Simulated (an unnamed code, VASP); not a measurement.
# Cross-check of GaP between VASP and the unnamed code

Wanted: the spread between two codes on one cell, functional and k mesh. Of the first pair: The structure shown is the end of the unnamed-code relaxation below.

Calculated with the unnamed code; plane waves, with VASP 6.6.1 beside it; LDA.

## (1) The starting structure

Symmetry: P6_3mc, No. 186, hexagonal system. Conventional cell: a = 3.719 Å, b = 3.719 Å, c = 6.144 Å, α = 90.00°, β = 90.00°, γ = 120.00°. Ga has 4 P at 2.28 to 2.29 Å nearest. Nearest to P lie 4 Ga at 2.28 to 2.29 Å. Farther neighbours are not listed.

## (2) the unnamed code: relaxation, LDA

The unnamed code runs on its default PAW (the set named soft_2) files.

This run makes the geometry at which the two programs are then compared.

Input file input.yaml:

```yaml
crystal:
  lattice:
    - [3.7214429618, -2.796e-07, 0.0]
    - [-1.8607212387, 3.2228642835, 0.0]
    - [0.0, 0.0, 6.1371780223]
  atoms:
    - { symbol: Ga, position: [0.6666666667, 0.3333333333, 0.5001076863] }
    - { symbol: Ga, position: [0.3333333333, 0.6666666667, 0.0001076863] }
    - { symbol: P, position: [0.6666666667, 0.3333333333, 0.8738923137] }
    - { symbol: P, position: [0.3333333333, 0.6666666667, 0.3738923137] }
kpoints:
  mp_grid: { grid: [9, 9, 4] }
hamiltonian:
  xc: lda
scf:
  occupations: { method: gaussian, width: 0.02 }
output:
  forces: true
  stress: true
  eigenvalues: true
relax:
  adjacent_minimum: "off"
  f_tol: 0.001
  max_steps: 60
  cell: { stress_tol: 0.02, fix: [volume] }
```

On the command line:

```sh
$ dft run input.yaml --threads 4 --pin off --max-ram 8192MiB --backend cpu --events-out ev --progress --plain --runs-dir out
```

Numbers of over 12 decimals in the logs are rounded to 6 here.

The program printed:

```text
Engine: dft, aarch64-unknown-linux-gnu
Pseudopotentials: kind: paw
Pseudopotential: Ga, paw, valence charge 13, recommended cutoff 420 eV (normal), Ga.paw
Pseudopotential: P, paw, valence charge 5, recommended cutoff 420 eV (normal), P.paw
Functional definition: SPW92
  exchange = slater_x
  correlation = pw_c
Crystal: 4 atoms, lattice volume = 73.608 Å³
Basis set: ecut = 420 eV, 1425 PW (Γ)
Bands: 22, of which v1, the nominal top of the filled ones, is band 18 counted from 1 (17 counted from 0)
Symmetry: 12 space group operations
Space group: P63mc (ITA 186), of the structure as read, at distance tolerance 4.2e-5 Å
k-points: 36 of 324 (time reversal used)
Non-local potential: Ga, projectors of the file, l = 0: 2, l = 1: 2, l = 2: 3, l = 3: 1
Non-local potential: P, projectors of the file, l = 0: 2, l = 1: 2, l = 2: 2
PAW form: soft (Blöchl's): semilocal exchange-correlation on the pseudo side does not see the compensation charge
PAW frozen core: Ga, regenerated for the run's functional, and the local potential with it (the file was generated under x = pbe(κ = 0.804, μ = 0.219515), c = pbe(β = 0.066725))
PAW frozen core: P, regenerated for the run's functional, and the local potential with it (the file was generated under x = pbe(κ = 0.804, μ = 0.219515), c = pbe(β = 0.066725))
PAW one-centre angular grid: Ga, 590 points (default); XC on 64 Gauss nodes
PAW one-centre angular grid: P, 110 points (default); XC on 64 Gauss nodes
Initial density: superposition of atomic densities (neutral atoms: chi_scale 0, normalization atom), corrected by the library's trained network
Initial wavefunctions: pseudopotential atomic-orbital guess
Functional: x = slater, c = lda
SCF iter   1: F=—  HF=-8867.421026 eV  |F-HF|=—  |Δ(HF+E_count)|=         —  Δρ=6.76e-3  dr2=2.69e-2  ethr=1.77e-3  ⟨swp⟩=6.8  Hψ=4059  notcnv=0
preconditioner: auto → Resta (q_TF=auto, 2.422 Å⁻¹)  ε∞=4.3  [insulator: Δε(μ)=1.219 eV  Ē_g=14.257 eV  σ=0.020 eV  W_gap=1.00  n_scr=22 (ndim 8)  ℏωp=26.0 eV  f_vac=0.012  D(μ)=0.00/eV (n_scr^D=0)  ε∞_Penn≈4.3]
SCF iter   2: F=—  HF=-8867.413949 eV  |F-HF|=—  |Δ(HF+E_count)|=   7.08e-3  Δρ=3.17e-3  dr2=6.01e-3  ethr=7.47e-5  ⟨swp⟩=2.6  Hψ=1459  notcnv=0
SCF iter   3: F=—  HF=-8867.412365 eV  |F-HF|=—  |Δ(HF+E_count)|=   1.58e-3  Δρ=6.77e-4  dr2=1.79e-4  ethr=1.67e-5  ⟨swp⟩=2.4  Hψ=1219  notcnv=0
SCF iter   4: F=—  HF=-8867.412256 eV  |F-HF|=—  |Δ(HF+E_count)|=   1.09e-4  Δρ=2.52e-4  dr2=3.55e-5  ethr=4.98e-7  ⟨swp⟩=2.1  Hψ=1523  notcnv=0
SCF iter   5: F=—  HF=-8867.412252 eV  |F-HF|=—  |Δ(HF+E_count)|=   3.87e-6  Δρ=5.88e-5  dr2=2.94e-6  ethr=9.86e-8  ⟨swp⟩=2.0  Hψ=1256  notcnv=0
SCF iter   6: F=—  HF=-8867.412253 eV  |F-HF|=—  |Δ(HF+E_count)|=   6.29e-7  Δρ=1.12e-5  dr2=1.23e-7  ethr=8.16e-9  ⟨swp⟩=2.0  Hψ=929  notcnv=0
SCF iter   7: F=-8867.412253 eV  HF=-8867.412253 eV  |F-HF|=5.48e-10  |Δ(HF+E_count)|=   4.14e-8  Δρ=2.39e-6  dr2=4.30e-9  ethr=2.78e-10  ⟨swp⟩=5.7  Hψ=3557  notcnv=0
SCF 1 converged in 7 iterations: F = -8867.412253 eV  dr2 = 4.30e-9
  greatest PAW one-centre occupation: 0.994 electrons in one spin orbital (limit 2), on the Ga atom at site 1 (counted from 0), in its partial waves of l = 2
relax step   1: F+E_penalty+E_count = -8867.41225265 eV  Δ(F+E_penalty+E_count) = +0.000e0 eV  max|allowed force component| = 2.540e-2 eV/Å  Δτ_max = 0.0000 Å  P = +6.373 GPa  Ω = 73.608 Å³  fix = [volume]  reactions: volume +6.373 GPa  (7 SCF iters, dr2 threshold 1.00e-7 eV, accepted)
[...]
relax step   2: F+E_penalty+E_count = -8867.41236795 eV  Δ(F+E_penalty+E_count) = -1.153e-4 eV  max|allowed force component| = 7.108e-3 eV/Å  Δτ_max = 0.0019 Å  P = +6.363 GPa  Ω = 73.608 Å³  energy of the carried Pulay correction = -1.729e-17 eV  fix = [volume]  reactions: volume +6.363 GPa  (4 SCF iters, dr2 threshold 4.03e-8 eV, accepted)
[...]
relax step   3: F+E_penalty+E_count = -8867.41238259 eV  Δ(F+E_penalty+E_count) = -1.463e-5 eV  max|allowed force component| = 5.143e-5 eV/Å  Δτ_max = 0.0000 Å  P = +6.364 GPa  Ω = 73.608 Å³  energy of the carried Pulay correction = -4.324e-18 eV  fix = [volume]  reactions: volume +6.364 GPa  (3 SCF iters, dr2 threshold 2.68e-8 eV, accepted)
[...]
relax step   4: F+E_penalty+E_count = -8867.41239942 eV  Δ(F+E_penalty+E_count) = -1.683e-5 eV  max|allowed force component| = 5.619e-5 eV/Å  Δτ_max = 0.0000 Å  P = +6.363 GPa  Ω = 73.608 Å³  fix = [volume]  reactions: volume +6.363 GPa  stress off target by 1.89e-4 GPa on what of the cell is left free  SCF on the basis re-selected at this cell (its energy is not comparable with the rows above)  (5 SCF iters)
basis re-selected at this cell: Δ(F+E_penalty+E_count) = -1.683e-5 eV, ΔP = -0.000 GPa vs the last step (what re-selecting the basis moved, of the pressure what is left beyond the Pulay correction that the steps carried, after the strain that the cell walked since its last selection, with what the two solves' SCF thresholds leave and, on support functions, any second-order correction that the steps lacked; it is no m [...]
SCF converged after 5 iterations
Free energy (F): -8867.412399 eV
Harris-Foulkes:  -8867.412399 eV  (|F-HF|=3.64e-12)
Internal energy: -8867.412399 eV  (E = F + TS)
E sigma→0 (E₀):  -8867.412399 eV
Fermi energy:    8.864303 eV
--- Per-component energies (eV) ---
  E_band       = -92.885494
  E_kinetic    = 379.684801
  E_local      = -4287.554934  (includes V_loc(G=0)·N_el)
  E_nonlocal   = 924.297636
  E_hartree    = 1988.210771
  E_xc         = -263.573291
  E_vxc        = -243.552354  (∫ρ·V_xc dr)
  E_paw        = -4904.751315  (= ΣΔE_a)
  E_vpaw       = -842.181930  (= ΣTr[D̂ρ^β])
  E_aug_tail   = -0.000263  (compensation charges beyond the density's cutoff)
  E_ewald      = -2707.417467
  E_core_change = 3.691663  (= ΣΔE_core)
  E_smearing   = -0.000000  (= −TS)
  E_closure    = -0.000000  (closes the sum)
  Σ components = -8867.412399   (vs F -8867.412399, Δ=0.00e0)
--- Forces (eV/Å), atoms counted from 1 ---
  atom   1  Ga     0.00000000    -0.00000000     0.00005617
  atom   2  Ga    -0.00000000     0.00000000     0.00005617
  atom   3  P      0.00000000    -0.00000000    -0.00005622
  atom   4  P     -0.00000000     0.00000000    -0.00005622
  max |Σ_I F_I| component: 1.09e-7 eV/Å
--- Stress (GPa, compression-positive) ---
        6.363266      -0.000000       0.000000
       -0.000000       6.363266      -0.000000
        0.000000      -0.000000       6.363550
  P = ⅓ Tr σ = 6.3634 GPa (63.634 kbar)
--- Band table (eV; the first three rows and the last of 36) ---
  k-point 0: bands = [... 14 lower, 6.8073, 7.9818, 8.2298, 8.2298, 9.6923, 10.6133, 11.6997, 11.6997]
  k-point 1: bands = [... 14 lower, 6.9721, 6.9721, 7.9593, 7.9593, 9.9002, 11.3050, 11.9300, 11.9300]
  k-point 2: bands = [... 14 lower, 7.4169, 7.4169, 7.4169, 7.4169, 10.5058, 10.5058, 12.5303, 12.5303]
  k-point 35: bands = [... 14 lower, 3.6615, 3.6615, 6.2143, 6.2143, 10.6386, 10.6386, 12.7964, 12.7964]
--- Relaxed structure (3 steps of the walk, 3 accepted, 1 SCFs on fresh bases) ---
  F+E_penalty+E_count = -8867.41239942 eV   max|allowed force component| = 5.619e-5 eV/Å   (the final SCF, on the basis selected at the relaxed cell)
  cell:  # Å, volume = 73.6075 Å³
    - [3.719325, -2.794751183427262e-7, 2.1178316338903593e-19]
    - [-1.859662, 3.221030, 0]
    - [3.492599505666431e-19, 0, 6.144168]
  atoms:
    - { symbol: Ga, position: [0.666667, 0.333333, 0.500419] }
    - { symbol: Ga, position: [0.333333, 0.666667, 0.000419176] }
    - { symbol: P, position: [0.666667, 0.333333, 0.873581] }
    - { symbol: P, position: [0.333333, 0.666667, 0.373581] }
```

Run time: 5.2 s. Hardware: 4 threads of Arm Neoverse V2, shared host; peak memory 0.36 GiB.

The column dr2 measures how far the density is from self-consistency, as an energy; F and HF (Harris–Foulkes) agree once it is small.

## (3) VASP: single point, LDA, cell relaxed in part, pair 1

The same cell, functional (in two slightly different forms), mesh and smearing now go to VASP, with its own data sets.

Lines of VASP's logs that name or quote its potential files are left out.

Input file INCAR:

```
SYSTEM = GaP
PREC = Accurate
ENCUT = 500
EDIFF = 1E-06
NELM = 120
ISMEAR = 0
SIGMA = 0.02
LREAL = .FALSE.
ALGO = Normal
GGA = CA
NBANDS = 24
LORBIT = 11
LWAVE = .FALSE.
LCHARG = .FALSE.
ISIF = 2
LASPH = .TRUE.
GGA_COMPAT = .FALSE.
EFERMI = MIDGAP
KPAR = 2
```

Input file POSCAR:

```
GaP
1.0
    3.7193253968     -0.0000002795      0.0000000000
   -1.8596624564      3.2210304183      0.0000000000
    0.0000000000      0.0000000000      6.1441683078
Ga P
2 2
Direct
    0.6666666667      0.3333333333      0.5004191761
    0.3333333333      0.6666666667      0.0004191761
    0.6666666667      0.3333333333      0.8735808239
    0.3333333333      0.6666666667      0.3735808239
```

Input file KPOINTS:

```
Automatic mesh
0
Gamma
9 9 4
0 0 0
```

Potentials, in the order of the species: Ga_d and P (LDA family, release 64).

On the command line:

```sh
$ mpirun -np 2 vasp_std
```

The program printed:

```text
[banner, memory and clock lines left out]
running    2 mpi-ranks, on    1 nodes
 distrk:  each k-point on    1 cores,    2 groups
 distr:  one band on    1 cores,    1 groups

 POSCAR found type information on POSCAR GaP
 POSCAR found :  2 types and       4 ions
 LDA part: xc-table for (Slater(with rela. corr.)+CA(PZ))
 , standard interpolation
 POSCAR, INCAR and KPOINTS ok, starting setup
 FFT: planning ... GRIDC
 FFT: planning ... GRID_SOFT
 FFT: planning ... GRID
 WAVECAR not read
 entering main loop
       N       E                     dE             d eps       ncg     rms          rms(c)
DAV:   1     0.241249076967E+03    0.24125E+03   -0.17170E+04  1752   0.226E+03
DAV:   2     0.525532019948E+01   -0.23599E+03   -0.22928E+03  1856   0.475E+02
DAV:   3    -0.207613529493E+02   -0.26017E+02   -0.25767E+02  2112   0.124E+02
DAV:   4    -0.214979404299E+02   -0.73659E+00   -0.73585E+00  2208   0.226E+01
DAV:   5    -0.215147113851E+02   -0.16771E-01   -0.16768E-01  2288   0.309E+00    0.689E+00
DAV:   6    -0.208994534184E+02    0.61526E+00   -0.10211E+00  2448   0.155E+01    0.422E+00
DAV:   7    -0.207856538896E+02    0.11380E+00   -0.49394E-01  2064   0.398E+00    0.148E+00
DAV:   8    -0.207791378950E+02    0.65160E-02   -0.78323E-02  2240   0.373E+00    0.325E-01
DAV:   9    -0.207785691755E+02    0.56872E-03   -0.10486E-02  2208   0.204E+00    0.106E-01
DAV:  10    -0.207784414285E+02    0.12775E-03   -0.14215E-03  2432   0.531E-01    0.456E-02
DAV:  11    -0.207784705022E+02   -0.29074E-04   -0.18362E-04  2664   0.129E-01    0.312E-02
DAV:  12    -0.207784638339E+02    0.66683E-05   -0.26407E-05  2200   0.629E-02    0.214E-02
DAV:  13    -0.207784642580E+02   -0.42415E-06   -0.16415E-06  1552   0.178E-02
   1 F= -.20778464E+02 E0= -.20778464E+02  d E =0.000000E+00
```

OUTCAR, selected parts (step 3):

```text
ion  position               nearest neighbor table
   1  0.667  0.333  0.500-   4 2.28   4 2.28   4 2.28   3 2.29
   2  0.333  0.667  0.000-   3 2.28   3 2.28   3 2.28   4 2.29
   3  0.667  0.333  0.874-   2 2.28   2 2.28   2 2.28   1 2.29
   4  0.333  0.667  0.374-   1 2.28   1 2.28   1 2.28   2 2.29

  LATTYP: Found a hexagonal cell.
 ALAT       =     3.7193253968
 C/A-ratio  =     1.6519577214

 Subroutine GETGRP returns: Found 12 space group operations
 (whereof  6 operations were pure point group operations)

The static configuration has the point symmetry C_3v.
 The point group associated with its full space group is C_6v.

 Found     36 irreducible k-points:

   k-points           NKPTS =     36   k-points in BZ     NKDIM =     36   number of bands    NBANDS=     24

   dimension x,y,z NGX =    28 NGY =   28 NGZ =   48
   dimension x,y,z NGXF=    56 NGYF=   56 NGZF=   96

   ENCUT  =  500.0 eV  36.75 Ry    6.06 a.u.   6.78  6.78 11.20*2*pi/ulx,y,z

   NELECT =      36.0000    total number of electrons

 k-points in reciprocal lattice and weights: Automatic mesh
   0.00000000  0.00000000  0.00000000       0.003
   0.11111111  0.00000000  0.00000000       0.019
   0.22222222  0.00000000  0.00000000       0.019
   0.33333333  0.00000000  0.00000000       0.019
   0.44444444  0.00000000  0.00000000       0.019
   0.11111111  0.11111111  0.00000000       0.019
   0.22222222  0.11111111  0.00000000       0.037
   0.33333333  0.11111111  0.00000000       0.037
   0.44444444  0.11111111  0.00000000       0.019
[...]
0.33333333  0.22222222  0.50000000       0.037
   0.33333333  0.33333333  0.50000000       0.006

 average (electrostatic) potential at core
       1 -65.6843       2 -65.6843       3 -83.6817       4 -83.6817

 E-fermi :   6.2987

 k-point     1 :       0.0000    0.0000    0.0000
  band No.  band energies     occupation
    ...
     14       4.2402      2.00000
     15       4.2402      2.00000
     16       5.4139      2.00000
     17       5.6624      2.00000
     18       5.6624      2.00000
     19       7.1408      0.00000
     20       8.0743      0.00000
     21       9.1389      0.00000
     22       9.1389      0.00000
     23       9.5801      0.00000
    ...

 k-point     2 :       0.1111    0.0000    0.0000
  band No.  band energies     occupation
    ...
     14       3.1398      2.00000
     15       3.9417      2.00000
     16       4.5914      2.00000
     17       5.2233      2.00000
     18       5.4655      2.00000
     19       7.8674      0.00000
     20       8.5531      0.00000
     21       9.1328      0.00000
     22       9.4859      0.00000
     23      10.0145      0.00000
    ...

 k-point     3 :       0.2222    0.0000    0.0000
  band No.  band energies     occupation
    ...
     14       1.5061      2.00000
     15       2.8190      2.00000
     16       3.3564      2.00000
     17       4.6168      2.00000
     18       5.0063      2.00000
     19       7.6121      0.00000
     20       8.9688      0.00000
     21       9.9181      0.00000
     22      10.0815      0.00000
     23      10.2424      0.00000
    ...

  Total        2.8629440      2.8629440      2.8632288     -0.0000000      0.0000000     -0.0000000
  in kB       62.3162557     62.3162557     62.3224546     -0.0000000      0.0000000     -0.0000000
  external PRESSURE =      62.3183220 kB  Pullay stress =       0.0000000 kB

  energy-cutoff  :      500.00
  volume of cell :       73.61
      direct lattice vectors                 reciprocal lattice vectors
     3.719325397 -0.000000279  0.000000000     0.268865973  0.155229815  0.000000000
    -1.859662456  3.221030418  0.000000000     0.000000023  0.310459671  0.000000000
     0.000000000  0.000000000  6.144168308     0.000000000  0.000000000  0.162755958

 POSITION                                       TOTAL-FORCE (eV/Angst)
 -----------------------------------------------------------------------------------
      1.85966      1.07368      3.07466         0.000000     -0.000000      0.000432
      0.00000      2.14735      0.00258        -0.000000     -0.000000      0.000432
      1.85966      1.07368      5.36743         0.000000      0.000000     -0.000432
      0.00000      2.14735      2.29534        -0.000000     -0.000000     -0.000432
 -----------------------------------------------------------------------------------
    total drift:                               -0.000000      0.000000      0.000087

  FREE ENERGIE OF THE ION-ELECTRON SYSTEM (eV)
  ---------------------------------------------------
  free  energy   TOTEN  =       -20.7784642580 eV

  energy  without entropy=      -20.7784642580  energy(sigma->0) =      -20.77846426

 total charge
# of ion       s       p       d       tot
------------------------------------------
    1        0.883   0.968  10.033  11.884
    2        0.883   0.968  10.033  11.884
    3        1.019   1.578   0.000   2.596
    4        1.019   1.578   0.000   2.596
--------------------------------------------------
tot          3.804   5.091  20.065  28.961

[... 3 further parts left out ...]
```

The run ends at a pressure of 6.23 GPa, with forces up to 4.3e-4 eV/Å.

## (4) Side by side

Known differences besides the potentials themselves: the two LDA forms differ slightly; the cutoff is 420 eV in the unnamed code and 500 eV in VASP; VASP's log shows a relativistic correction to its local exchange, the unnamed code's none; the unnamed code's pressure holds a Pulay correction, VASP's none. Total energies have different zeros and are not compared.

Compared:

```csv
quantity,unnamed code,VASP,difference
pressure (GPa),6.36,6.23,+0.13
gap on the k mesh (eV),1.269,1.272,-0.003
```

A gap on the mesh is an upper bound, since the band edges may lie between its points.

## (5) the unnamed code: relaxation, LDA

The two programs are compared at the cell with which this relaxation starts, whose forces are those of its first step. The cell compared in this pair holds 75.96 Å³, against 73.61 Å³ for the pair before.

The structure compared here is the start of the unnamed-code relaxation; VASP solves that cell, so the two are compared at the walk's first step.

input.yaml: that of step 2 with these lines changed.

```diff
@@ -2,5 +2,5 @@
   lattice:
-    - [3.7214429618, -2.796e-07, 0.0]
-    - [-1.8607212387, 3.2228642835, 0.0]
-    - [0.0, 0.0, 6.1371780223]
+    - [3.7606189246, -2.826e-07, 0.0]
+    - [-1.8803092176, 3.2567916639, 0.0]
+    - [0.0, 0.0, 6.201784644]
   atoms:
@@ -20,2 +20,6 @@
   eigenvalues: true
+  write_density: true
+  write_potential: true
+  elf: true
+  volumetric_format: npy
 relax:
```

On the command line:

```sh
$ dft run input.yaml --threads 4 --pin off --max-ram 8192MiB --backend cpu --events-out ev --progress --plain --runs-dir out
```

The program printed:

```text
[...]
Crystal: 4 atoms, lattice volume = 75.957 Å³
Basis set: ecut = 420 eV, 1509 PW (Γ)
Bands: 22, of which v1, the nominal top of the filled ones, is band 18 counted from 1 (17 counted from 0)
Symmetry: 12 space group operations
[...]
k-points: 36 of 324 (time reversal used)
[...]
--- Relaxed structure (3 steps of the walk, 3 accepted, 1 SCFs on fresh bases) ---
[...]
cell:  # Å, volume = 75.9567 Å³
    - [3.759587, -2.8250009545493247e-7, 0]
    - [-1.879793, 3.255898, 0]
    - [0, 0, 6.205189]
  atoms:
    - { symbol: Ga, position: [0.666667, 0.333333, 0.500254] }
    - { symbol: Ga, position: [0.333333, 0.666667, 0.000254396] }
    - { symbol: P, position: [0.666667, 0.333333, 0.873746] }
    - { symbol: P, position: [0.333333, 0.666667, 0.373746] }
[key lines of the parts left out:]
SCF converged after 5 iterations
Free energy (F): -8867.479769 eV
Fermi energy:    8.446831 eV
P = ⅓ Tr σ = 2.9198 GPa (29.198 kbar)
```

Elapsed: 5.7 s, on 4 threads of Arm Neoverse V2, shared host; peak memory 0.37 GiB.

(Continued in part 2 of 2.)

[Lines on the potential files, build, host, timing and source positions are cut from VASP's logs without a mark.]

[Logs are printed without paths, hosts, clocks, repeated set-up lines and the standing remarks that a program may print on its own settings, such as how far it seeks lower states.]

[Hosts, paths, dates, database ids (printed as entryN), source tags and the programs' standing remarks are cut or masked in the printed files.]

[VASP runs that did not converge can be left out without a line of their own.]
